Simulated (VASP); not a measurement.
A run of VASP 6.6.1 is set up as follows.

Contents of INCAR:

```
SYSTEM = GeRh
  ALGO = Fast
  EDIFF = 1E-7
  ENCUT = 520
  GGA = PE
  ISIF = 2
  ISMEAR = 0
  LASPH = .TRUE.
  LCHARG = .TRUE.
  LELF = .TRUE.
  LREAL = .FALSE.
  LVHAR = .TRUE.
  LWAVE = .FALSE.
  NBANDS = 68
  NELM = 100
  PREC = Accurate
  SIGMA = 0.1
```

The input KPOINTS:

```
k-points
0
G
  4 6 4
  0 0 0
```

The input POSCAR:

```
GeRh
1.0
    5.6727032700      0.0000000000      0.0000000000
    0.0000000000      3.2939083600      0.0000000000
    0.0000000000      0.0000000000      6.4574999800
Ge Rh
4 4
Direct
    0.8082609200      0.7500000000      0.4364256000
    0.1917390700      0.2500000000      0.5635743700
    0.3082609500      0.7500000000      0.0635743900
    0.6917390800      0.2500000000      0.9364256300
    0.9954449500      0.7500000000      0.7966168500
    0.0045550200      0.2500000000      0.2033831200
    0.4954449800      0.7500000000      0.7033831500
    0.5045550500      0.2500000000      0.2966168800
```

Potentials or basis: VASP PAW PBE potentials, release 64 (Ge_d, Rh_pv).

Run with:

```sh
$ cat potpaw_PBE.64/Ge_d/POTCAR potpaw_PBE.64/Rh_pv/POTCAR > POTCAR
$ mpirun -np 1 vasp_std > vasp.out
```

Q: What does it give for the band gap on the k mesh?

A: None (metal or under the smearing width).

Q: Estimate the largest force.

A: 0.070 eV/Å.

Forces on the atoms (eV/Å):
```
Ge   0.001  0.000 -0.045
Ge  -0.001  0.000  0.045
Ge   0.001  0.000  0.045
Ge  -0.001  0.000 -0.045
Rh  -0.013  0.000  0.069
Rh   0.013  0.000 -0.069
Rh  -0.013  0.000 -0.069
Rh   0.013  0.000  0.069
```

The PBE single point behind this (8 atoms in its input) took 6.3 min (wall time) on one MPI rank of Intel Xeon Platinum 8559C (Emerald Rapids). The host was shared, so the time is rough.
